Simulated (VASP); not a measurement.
A run of VASP 6.6.1 is set up as follows.

The input INCAR:

```
ALGO = Fast
EDIFF = 1E-7
ENCUT = 520
GGA = PS
ISIF = 2
ISMEAR = 0
LASPH = T
LCHARG = F
LREAL = F
LWAVE = F
NBANDS = 12
NELM = 80
PREC = Accurate
SIGMA = 0.05
```

KPOINTS

```
k-points
0
Gamma
  6 6 6
```

POSCAR

```
H4C
1.0
   -2.4789246809      2.4789246809      2.4789246809
    2.4789246809     -2.4789246809      2.4789246809
    2.4789246809      2.4789246809     -2.4789246809
H C
4 1
Direct
    0.0000000000      0.0000000000      0.7463128700
    0.7463128700      0.0000000000      0.0000000000
    0.0000000000      0.7463128700      0.0000000000
    0.2536871300      0.2536871300      0.2536871300
    0.0000000000     -0.0302550540     -0.0302550540
```

Potentials or basis: VASP PAW PBE potentials, release 64 (H, C).

The run is started by

```bash
$ cat potpaw_PBE.64/H/POTCAR potpaw_PBE.64/C/POTCAR > POTCAR
$ mpirun -np 1 vasp_std > vasp.out
```

Q: What does it give for the pressure?

A: 2.1 GPa.

Q: What does it give for the largest force?

A: 7.327 eV/Å.

Q: What does it give for the band gap on the k mesh?

A: 6.65 eV, direct.

Forces in eV/Å, atoms in the order of the input:
```
H   -2.150 -1.989  1.989
H   -1.514  0.812  0.812
H   -2.150  1.989 -1.989
H   -1.514 -0.812 -0.812
C    7.327  0.000  0.000
```

Caveat: the PAW data sets were made with another functional, which shifts forces and pressure a little. A k mesh can miss the band edges.

Run time: the PBEsol single point behind this (5 atoms in its input) took 27 s of wall time on one MPI rank of Intel Xeon Platinum 8259CL (Skylake/Cascade Lake). The host was shared with other jobs.
